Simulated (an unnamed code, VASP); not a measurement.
**BaSn2 in two plane-wave programs**

Aim: how closely do two programs agree when they are given the same cell, functional and k mesh? The cell is taken from a series of VASP runs on this material, whose earlier steps may have relaxed, scaled or displaced it; both programs get it as it stands.

Program: the unnamed code. Level of theory: plane waves, with VASP 6.6.1 beside it; relaxation of cell and atoms at PBEsol, spin-orbit coupling. Results are calculated unless marked as measured.

## (1) The structure

It takes space group P-3m1 (No. 164, trigonal). Conventional cell: a = 4.691 Å, b = 4.691 Å, c = 5.444 Å, α = 90.00°, β = 90.00°, γ = 120.00°. Nearest to Ba lie 6 Sn at 3.46 Å. Sn has 3 Sn at 2.93 Å and 3 Ba at 3.46 Å nearest. Farther neighbours are not listed.

## (2) VASP: relaxation of cell and atoms, PBEsol, spin-orbit coupling

The relaxed volume is the usual yardstick between codes: its relative difference is about their pressure difference at one cell divided by the bulk modulus.

Lines of VASP's logs that name or quote its potential files are left out.

The input, INCAR:

```
SYSTEM = BaSn2
PREC = Accurate
ENCUT = 450
EDIFF = 1E-06
NELM = 100
ISMEAR = 1
SIGMA = 0.15
LREAL = .FALSE.
ALGO = Normal
GGA = PS
LNONCOLLINEAR = .TRUE.
MAGMOM = 0 0 0 0 0 0 0 0 0
NBANDS = 50
GGA_COMPAT = .FALSE.
LASPH = .TRUE.
LSORBIT = .TRUE.
LORBIT = 11
LWAVE = .FALSE.
LCHARG = .FALSE.
KPAR = 2
IBRION = 2
NSW = 50
ISIF = 3
EDIFFG = -0.004
```

The input, POSCAR:

```
BaSn2
1.0
    4.6909362867      0.0000000000      0.0000000000
   -2.3454681433      4.0624699918      0.0000000000
    0.0000000000      0.0000000000      5.4441354648
Ba Sn
1 2
Direct
    0.0000000000      0.0000000000      0.5000000000
    0.3333333333      0.6666666667      0.1033302865
    0.6666666667      0.3333333333      0.8966697135
```

The input, KPOINTS:

```
Automatic mesh
0
Gamma
8 8 6
0 0 0
```

The projector-augmented-wave data sets are Ba_sv and Sn_d (PBE family, release 64).

The run is started by

```sh
mpirun -np 2 vasp_ncl
```

Numbers of over 12 decimals in the logs are rounded to 6 here.

The log of the run:

```text
[banner, memory and clock lines left out]
running    2 mpi-ranks, on    1 nodes
 distrk:  each k-point on    1 cores,    2 groups
 distr:  one band on    1 cores,    1 groups

 POSCAR found type information on POSCAR BaSn
 POSCAR found :  2 types and       3 ions
|                                                                             |
|               ----> ADVICE to this user running VASP <----                  |
|                                                                             |
|     You enforced a specific xc type in the INCAR file but a different       |
|     [... a line on the potential file left out ...]
|     I HOPE YOU KNOW WHAT YOU ARE DOING!                                     |
|                                                                             |

 LDA part: xc-table for (Slater+PW92), standard interpolation
 POSCAR, INCAR and KPOINTS ok, starting setup
 FFT: planning ... GRIDC
 FFT: planning ... GRID_SOFT
 FFT: planning ... GRID
 WAVECAR not read
 entering main loop
       N       E                     dE             d eps       ncg     rms          rms(c)
DAV:   1     0.413074012043E+03    0.41307E+03   -0.16389E+04  5268   0.179E+03
DAV:   2     0.538101769214E+02   -0.35926E+03   -0.34590E+03  5104   0.522E+02
DAV:   3    -0.875809378667E+01   -0.62568E+02   -0.60841E+02  6104   0.195E+02
DAV:   4    -0.127546336448E+02   -0.39965E+01   -0.39622E+01  6630   0.513E+01
DAV:   5    -0.129484033856E+02   -0.19377E+00   -0.19347E+00  7612   0.945E+00    0.469E+00
DAV:   6    -0.128453758116E+02    0.10303E+00   -0.16391E-01  6658   0.400E+00    0.264E+00
DAV:   7    -0.128136627573E+02    0.31713E-01   -0.11225E-01  7010   0.270E+00    0.119E+00
DAV:   8    -0.128141105350E+02   -0.44778E-03   -0.11356E-02  6972   0.612E-01    0.314E-01
DAV:   9    -0.128137708447E+02    0.33969E-03   -0.21057E-03  6250   0.397E-01    0.856E-02
DAV:  10    -0.128138229973E+02   -0.52153E-04   -0.37474E-04  6738   0.124E-01    0.274E-02
DAV:  11    -0.128138323206E+02   -0.93232E-05   -0.18971E-05  6590   0.256E-02    0.151E-02
DAV:  12    -0.128138374922E+02   -0.51717E-05   -0.40543E-06  5080   0.117E-02    0.497E-03
DAV:  13    -0.128138373389E+02    0.15331E-06   -0.50919E-07  3670   0.527E-03
   1 F= -.12813837E+02 E0= -.12813818E+02  d E =-.128138E+02  mag=    -0.0000     0.0000     0.0000
[...]
2 F= -.12813839E+02 E0= -.12813820E+02  d E =-.145339E-05  mag=    -0.0000    -0.0000     0.0000
[...]
3 F= -.12813841E+02 E0= -.12813822E+02  d E =-.383702E-05  mag=     0.0000     0.0000     0.0000
 curvature:  -0.27 expect dE=-0.114E-05 dE for cont linesearch -0.812E-06
 ZBRENT: interpolating
 opt :   0.6918  next Energy=   -12.813842 (dE=-0.438E-05)
 bond charge predicted
       N       E                     dE             d eps       ncg     rms          rms(c)
DAV:   1    -0.128138455733E+02   -0.36510E-05   -0.13645E-04  6068   0.140E-01    0.122E-02
DAV:   2    -0.128138412447E+02    0.43286E-05   -0.11562E-05  6254   0.407E-02    0.536E-03
DAV:   3    -0.128138402298E+02    0.10150E-05   -0.32343E-06  4474   0.209E-02    0.741E-04
DAV:   4    -0.128138404189E+02   -0.18916E-06   -0.30706E-07  3236   0.525E-03
   4 F= -.12813840E+02 E0= -.12813821E+02  d E =-.308001E-05  mag=    -0.0000     0.0000     0.0000
 curvature:  -0.18 expect dE=-0.482E-06 dE for cont linesearch -0.191E-07
 trial: gam= 0.24982 g(F)=  0.119E-05 g(S)=  0.151E-05 ort =-0.131E-05 (trialstep = 0.938E+00)
 search vector abs. value=  0.305E-05
 reached required accuracy - stopping structural energy minimisation
```

OUTCAR, selected parts (step 2):

```text
ion  position               nearest neighbor table
   1  0.000  0.000  0.500-   2 3.46   3 3.46   2 3.46   3 3.46   3 3.46   2 3.46
   2  0.333  0.667  0.103-   3 2.93   3 2.93   3 2.93   1 3.46   1 3.46   1 3.46
   3  0.667  0.333  0.897-   2 2.93   2 2.93   2 2.93   1 3.46   1 3.46   1 3.46

  LATTYP: Found a hexagonal cell.
 ALAT       =     4.6909362867
 C/A-ratio  =     1.1605647854

 Subroutine GETGRP returns: Found 12 space group operations
 (whereof 12 operations were pure point group operations)

The static configuration has the point symmetry D_3d.

 Found     50 irreducible k-points:

   k-points           NKPTS =     50   k-points in BZ     NKDIM =     50   number of bands    NBANDS=     50

   dimension x,y,z NGX =    32 NGY =   32 NGZ =   40
   dimension x,y,z NGXF=    64 NGYF=   64 NGZF=   80

   ENCUT  =  450.0 eV  33.07 Ry    5.75 a.u.   8.11  8.11  9.42*2*pi/ulx,y,z

   NELECT =      38.0000    total number of electrons

 k-points in reciprocal lattice and weights: Automatic mesh
   0.00000000  0.00000000  0.00000000       0.003
   0.12500000  0.00000000  0.00000000       0.016
   0.25000000  0.00000000  0.00000000       0.016
   0.37500000 -0.00000000  0.00000000       0.016
   0.50000000  0.00000000  0.00000000       0.008
   0.12500000  0.12500000  0.00000000       0.016
   0.25000000  0.12500000  0.00000000       0.031
   0.37500000  0.12500000  0.00000000       0.031
   0.25000000  0.25000000  0.00000000       0.016
[...]
0.25000000  0.25000000  0.50000000       0.016
   0.37500000  0.25000000  0.50000000       0.016

 average (electrostatic) potential at core
       1 -35.0683       2-101.5302       3-101.5302

 E-fermi :   5.2443

 k-point     1 :       0.0000    0.0000    0.0000
  band No.  band energies     occupation
    ...
     34       3.5927      1.00000
     35       3.9341      1.00000
     36       3.9341      1.00000
     37       3.9782      1.00000
     38       3.9782      1.00000
     39       5.4445     -0.03386
     40       5.4445     -0.03386
     41       7.1776     -0.00000
     42       7.1776     -0.00000
     43       7.4857     -0.00000
    ...

 k-point     2 :       0.1250    0.0000    0.0000
  band No.  band energies     occupation
    ...
     34       3.4871      1.00000
     35       3.7730      1.00000
     36       3.7730      1.00000
     37       4.0685      1.00000
     38       4.0685      1.00000
     39       5.9202     -0.00000
     40       5.9202     -0.00000
     41       6.5123     -0.00000
     42       6.5123     -0.00000
     43       7.1606     -0.00000
    ...

 k-point     3 :       0.2500    0.0000    0.0000
  band No.  band energies     occupation
    ...
     34       3.0419      1.00000
     35       3.5116      1.00000
     36       3.5116      1.00000
     37       4.4338      1.00000
     38       4.4338      1.00000
     39       5.7003     -0.00007
     40       5.7003     -0.00007
     41       6.8883     -0.00000
     42       6.8883     -0.00000
     43       6.9370     -0.00000
    ...

  Total        0.0029656      0.0029656      0.0087240      0.0000000     -0.0000000      0.0000000
  in kB        0.0458221      0.0458221      0.1347970      0.0000000     -0.0000000      0.0000000
  external PRESSURE =       0.0754804 kB  Pullay stress =       0.0000000 kB

  energy-cutoff  :      450.00
  volume of cell :      103.69
      direct lattice vectors                 reciprocal lattice vectors
     4.689935083 -0.000000000  0.000000000     0.213222568  0.123104107  0.000000000
    -2.344967542  4.061602924  0.000000000     0.000000000  0.246208214  0.000000000
    -0.000000000  0.000000000  5.443569018     0.000000000  0.000000000  0.183703007

 POSITION                                       TOTAL-FORCE (eV/Angst)
 -----------------------------------------------------------------------------------
     -0.00000     -0.00000      2.72178         0.000000      0.000000      0.000000
     -0.00000      2.70774      0.56267        -0.000000      0.000000      0.003516
      2.34497      1.35387      4.88090         0.000000      0.000000     -0.003516
 -----------------------------------------------------------------------------------
    total drift:                                0.000000      0.000000      0.000000

  FREE ENERGIE OF THE ION-ELECTRON SYSTEM (eV)
  ---------------------------------------------------
  free  energy   TOTEN  =       -12.8138404189 eV

  energy  without entropy=      -12.8137830202  energy(sigma->0) =      -12.81382129

 reached required accuracy - stopping structural energy minimisation

 Spin-Orbit-Coupling matrix elements
 Ion:    1  E_soc:     -0.3984001
 Ion:    2  E_soc:     -0.1174408
 Ion:    3  E_soc:     -0.1174408

 total charge
# of ion       s       p       d       tot
------------------------------------------
    1        2.009   5.565   0.363   7.937
    2        1.195   1.171   9.952  12.317
    3        1.195   1.171   9.952  12.317
--------------------------------------------------
tot          4.398   7.906  20.267  32.571

 magnetization (x)
# of ion       s       p       d       tot
------------------------------------------
    1       -0.000   0.000   0.000  -0.000
    2        0.000   0.000   0.000   0.000
    3        0.000   0.000   0.000   0.000
--------------------------------------------------
tot         -0.000   0.000   0.000   0.000

 magnetization (y)
# of ion       s       p       d       tot
------------------------------------------
    1        0.000   0.000  -0.000  -0.000
    2        0.000   0.000  -0.000  -0.000
    3        0.000   0.000  -0.000  -0.000
--------------------------------------------------
tot          0.000   0.000  -0.000  -0.000

 magnetization (z)
# of ion       s       p       d       tot
------------------------------------------
    1        0.000   0.000   0.000   0.000
    2        0.000   0.000   0.000   0.000
    3        0.000   0.000   0.000   0.000
--------------------------------------------------
tot          0.000   0.000   0.000   0.000

[... 3 further parts left out ...]
```

CONTCAR:

```
BaSn2
   1.00000000000000
     4.6899350834183631   -0.0000000000000123    0.0000000000000000
    -2.3449675416592028    4.0616029243237657    0.0000000000000000
    -0.0000000000000000    0.0000000000000000    5.4435690178469498
  Ba              Sn
     1     2
Direct
     0.0000000000000000    0.0000000000000000    0.5000000000000000
     0.3333333332999970    0.6666666667000030    0.1033633681884808
     0.6666666667000030    0.3333333332999970    0.8966366318115192
```

(Part 1 of 2 ends here.)

[Lines on the potential files, build, host, timing and source positions are cut from VASP's logs without a mark.]

[Logs are printed without paths, hosts, clocks, repeated set-up lines and the standing remarks that a program may print on its own settings, such as how far it seeks lower states.]

[Hosts, paths, dates, database ids (printed as entryN), source tags and the programs' standing remarks are cut or masked in the printed files.]
